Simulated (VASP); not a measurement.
# SrHfO3: NMR shieldings

What are the shielding tensors of SrHfO3? The cell has space group P4mm, a computed entry that need not be the common form of this compound. The start is a computed cell from the Materials Project.

Method: LDA; plane waves and PAW (Hf_sv_GW, Sr_sv, O), in the first sound run; inputs show where later runs differ, in VASP 6.6.1.

This is a report of a sequence of runs, with most program output left out.

### 1. The structure

It takes space group P4mm (No. 99, tetragonal). Conventional cell: a = 4.138 Å, b = 4.138 Å, c = 4.147 Å, α = 90.00°, β = 90.00°, γ = 90.00°. Nearest to Hf lie 6 O at 2.04 to 2.10 Å. Nearest to Sr lie 12 O at 2.82 to 3.05 Å. O has 2 Hf at 2.04 to 2.10 Å and 4 Sr at 2.93 Å nearest. O has 2 Hf at 2.07 Å and 4 Sr at 2.82 to 3.05 Å nearest. Farther neighbours and most contacts between anions are not listed.

Structure file:

```xyz
5
Lattice="4.1381 0.0000 0.0000 0.0000 4.1381 0.0000 0.0000 0.0000 4.1467" Properties=species:S:1:pos:R:3 pbc="T T T"
Hf    0.0000    0.0000    4.1170
Sr    2.0691    2.0691    2.1348
O     0.0000    0.0000    2.0150
O     0.0000    2.0691    4.0440
O     2.0691    0.0000    4.0440
```

### 2. Ground state

A ground-state run shows first whether the cell has a gap, which the response steps need; its size sets how fine their mesh has to be.

INCAR reads:

```
SYSTEM = SrHfO3
PREC = Accurate
ENCUT = 520
EDIFF = 1E-07
NELM = 100
ISMEAR = 0
SIGMA = 0.01
LREAL = .FALSE.
ALGO = Normal
GGA = CA
NBANDS = 26
LASPH = .TRUE.
LORBIT = 11
LWAVE = .FALSE.
LCHARG = .FALSE.
KPAR = 2
```

POSCAR reads:

```
SrHfO3
1.0
    4.1381090000      0.0000000000      0.0000000000
    0.0000000000      4.1381090000      0.0000000000
    0.0000000000      0.0000000000      4.1467360000
Hf Sr O
1 1 3
Direct
    0.0000000000      0.0000000000      0.9928190000
    0.5000000000      0.5000000000      0.5148160000
    0.0000000000      0.0000000000      0.4859320000
    0.0000000000      0.5000000000      0.9752170000
    0.5000000000      0.0000000000      0.9752170000
```

KPOINTS reads:

```
Automatic mesh
0
Gamma
6 6 6
0 0 0
```

Potentials, in the order of the species: Hf_sv_GW, Sr_sv and O (PBE family, release 64).

The run is started by

```sh
$ mpirun -np 2 vasp_std
```

The job ended after 13 s (2 MPI ranks of Intel Xeon 6975P-C (Granite Rapids), shared host; peak memory 0.41 GiB; 26 s of CPU time).

The gap is read on the k-mesh alone, so it is an upper bound where the band edges lie off the mesh. The PAW data sets were made with PBE, though LDA sets exist; this is a small mismatch.

This step gave:

| Property | Result |
| --- | --- |
| free energy (TOTEN) | -49.91 eV |
| Fermi energy | 3.290 eV |
| pressure | -7.805 GPa |
| gap on the k-mesh | 3.576 eV |
| least direct gap on the k-mesh | 3.844 eV |

The cell has a gap of 3.58 eV on this mesh and a pressure of -7.8 GPa, which holds the misfit of the given cell and coordinates with this functional, and any error of cutoff, mesh and data sets. Spin-orbit coupling is left out, which can shift or reorder these edges. Forces of up to 0.082 eV/Å remain in these settings, with PBE data sets under LDA.

### 3. Shielding tensors

This step: chemical shifts by linear response (GIPAW), LDA; plane waves and PAW (Hf_sv_GW, Sr_sv, O) (VASP 6.6.1).

LCHIMAG computes the induced currents by linear response. It needs tightly converged orbitals and a cutoff well above the default; LEFG adds the field gradients at no cost.

INCAR reads:

```
SYSTEM = SrHfO3
PREC = Accurate
ENCUT = 560
EDIFF = 1E-09
NELM = 100
ISMEAR = 0
SIGMA = 0.01
LREAL = .FALSE.
ALGO = Normal
GGA = CA
NBANDS = 26
LASPH = .TRUE.
LWAVE = .FALSE.
LCHARG = .FALSE.
KPAR = 2
LCHIMAG = .TRUE.
LEFG = .TRUE.
DQ = 0.001
ICHIBARE = 1
LNMR_SYM_RED = .TRUE.
```

POSCAR is that of step 2.

KPOINTS is that of step 2.

Potentials, in the order of the species: Hf_sv_GW, Sr_sv and O (LDA family, release 64).

The run is started by

```sh
$ mpirun -np 2 vasp_std
```

The job ended after 4.7 min (2 MPI ranks; peak memory 1.2 GiB).

The atoms bear forces, and field gradients depend strongly on their positions. Spin-orbit coupling is left out, which changes shieldings on and beside heavy atoms by much.

Numbers from this step:

```yaml
free_energy_toten: -49.76 eV
fermi_energy: 3.347 eV
pressure: -7.911 GPa
gap_on_the_k_mesh: 3.574 eV
least_direct_gap_on_the_k_mesh: 3.845 eV
```

Valence and core; the G = 0 term is that of a spherical sample. NMR shielding, by row:

```csv
atom,isotropic shielding (ppm),span (ppm),skew,isotropic shielding without the G = 0 term (ppm)
Hf1,4097,36.59,1,4086
Sr2,2962,0.1682,-1,2952
O3,-90.56,248.1,1,-101.3
O4,-92.84,243.9,0.9557,-103.6
O5,-92.84,243.9,0.9557,-103.6
```

Electric field gradients, by row:

```csv
atom,Vxx (V/Å²),Vyy (V/Å²),Vzz (V/Å²),asymmetry
Hf1,-0.999,-0.999,1.997,0
Sr2,-1.532,-1.532,3.063,0
O3,9.351,9.351,-18.7,0
O4,9.476,8.433,-17.91,0.058
O5,9.476,8.433,-17.91,0.058
```

### 4. Cell stretched

A changed volume shows how shieldings follow the bond lengths.

INCAR is that of step 3.

Changes to POSCAR since step 3:

```diff
@@ -2,5 +2,5 @@
 1.0
-    4.1381090000      0.0000000000      0.0000000000
-    0.0000000000      4.1381090000      0.0000000000
-    0.0000000000      0.0000000000      4.1467360000
+    4.1925640474      0.0000000000      0.0000000000
+    0.0000000000      4.1925640474      0.0000000000
+    0.0000000000      0.0000000000      4.2013045736
 Hf Sr O
```

KPOINTS is that of step 3.

The run is started by

```sh
$ mpirun -np 2 vasp_std
```

Run time: 4.9 min. Hardware: 2 MPI ranks; peak memory 1.2 GiB.

Numbers from this step:

- free energy (TOTEN): -49.57 eV
- Fermi energy: 3.075 eV
- pressure: -13.38 GPa
- gap on the k-mesh: 3.497 eV
- least direct gap on the k-mesh: 3.818 eV

Valence and core; the G = 0 term is that of a spherical sample. NMR shielding, by row:

```csv
atom,isotropic shielding (ppm),span (ppm),skew,isotropic shielding without the G = 0 term (ppm)
Hf1,4151,33.99,1,4141
Sr2,2985,0.3008,-1,2974
O3,-97.08,254.2,1,-107.5
O4,-99.07,249.7,0.958,-109.5
O5,-99.07,249.7,0.958,-109.5
```

Electric field gradients, by row:

```csv
atom,Vxx (V/Å²),Vyy (V/Å²),Vzz (V/Å²),asymmetry
Hf1,-0.976,-0.976,1.951,0
Sr2,-1.453,-1.453,2.906,0
O3,6.587,6.587,-13.17,0
O4,6.733,5.697,-12.43,0.083
O5,6.733,5.697,-12.43,0.083
```

Against the first run the largest change is +53.8 ppm, on Hf1.

### 5. Atoms moved

The atoms are moved at random, which breaks the symmetry and shows how shieldings follow the geometry.

INCAR is that of step 4.

POSCAR reads:

```
SrHfO3
1.0
    4.1381090000      0.0000000000      0.0000000000
    0.0000000000      4.1381090000      0.0000000000
    0.0000000000      0.0000000000      4.1467360000
Hf Sr O
1 1 3
Direct
   -0.0117140000      0.0169960000      1.0289600000
    0.4505230000      0.4887270000      0.4997530000
   -0.0058290000      0.0062900000      0.4956420000
   -0.0061230000      0.4888840000      0.9686100000
    0.5069430000      0.0150330000      0.9704260000
```

KPOINTS is that of step 4.

The run is started by

```sh
$ mpirun -np 2 vasp_std
```

The job ended after 14 min (2 MPI ranks; peak memory 2.7 GiB; 27 min of CPU time).

Numbers from this step:

* free energy (TOTEN): -49.44 eV
* Fermi energy: 3.328 eV
* pressure: -5.596 GPa
* gap on the k-mesh: 3.753 eV
* least direct gap on the k-mesh: 4.193 eV

Valence and core; the G = 0 term is that of a spherical sample. NMR shielding, by row:

```csv
atom,isotropic shielding (ppm),span (ppm),skew,isotropic shielding without the G = 0 term (ppm)
Hf1,4019,387.5,0.8522,4008
Sr2,2952,19.92,0.3396,2941
O3,-107.2,301.7,0.9837,-118.1
O4,-89.9,245.8,0.6839,-100.8
O5,-80.75,243,0.618,-91.67
```

Electric field gradients, by row:

```csv
atom,Vxx (V/Å²),Vyy (V/Å²),Vzz (V/Å²),asymmetry
Hf1,58.88,27.96,-86.84,0.356
Sr2,4.752,0.251,-5.003,0.9
O3,14.96,13.16,-28.11,0.064
O4,8.468,6.171,-14.64,0.157
O5,7.804,5.286,-13.09,0.192
```

Against the first run the largest change is -77.9 ppm, on Hf1.

### 6. What came out

| Item | Value |
| --- | --- |
| Hf, isotropic shielding | 4097.2 ppm |
| Sr, isotropic shielding | 2962.4 ppm |
| O, isotropic shielding | -92.8, -90.6 ppm |

What this shows: At LDA the isotropic shieldings are Hf 4097.2 ppm; Sr 2962.4 ppm; O -92.8, -90.6 ppm. The widest tensor is that of O3, with a span (largest less smallest principal value) of 248 ppm. The largest field gradient is Vzz = -18.7 V/Å² at O3. Shifts were not obtained, since a shift is the shielding of a reference compound, computed alike, less these values; differences between sites of one element need no reference, and the more shielded site has the lower shift. The G = 0 term is the part set by the sample's shape, taken here for a sphere. Spin-orbit effects on the shifts of and near heavy atoms are left out. No finer mesh was run. The cell has space group P4mm, a computed entry that need not be the common form of this compound. The given cell is kept, although it stands at -7.9 GPa at LDA and ENCUT = 560 eV, which holds the mismatch of the given cell with this functional and any basis-set error. The atoms weren't relaxed and carry forces of up to 0.083 eV/Å at LDA in the first shielding run, so the numbers belong to the given coordinates, and a relaxation would change them.

[Lines on the potential files, build, host, timing and source positions are cut from VASP's logs without a mark.]

[Logs are printed without paths, hosts, clocks, repeated set-up lines and the standing remarks that a program may print on its own settings, such as how far it seeks lower states.]

[Hosts, paths, dates, database ids (printed as entryN), source tags and the programs' standing remarks are cut or masked in the printed files.]
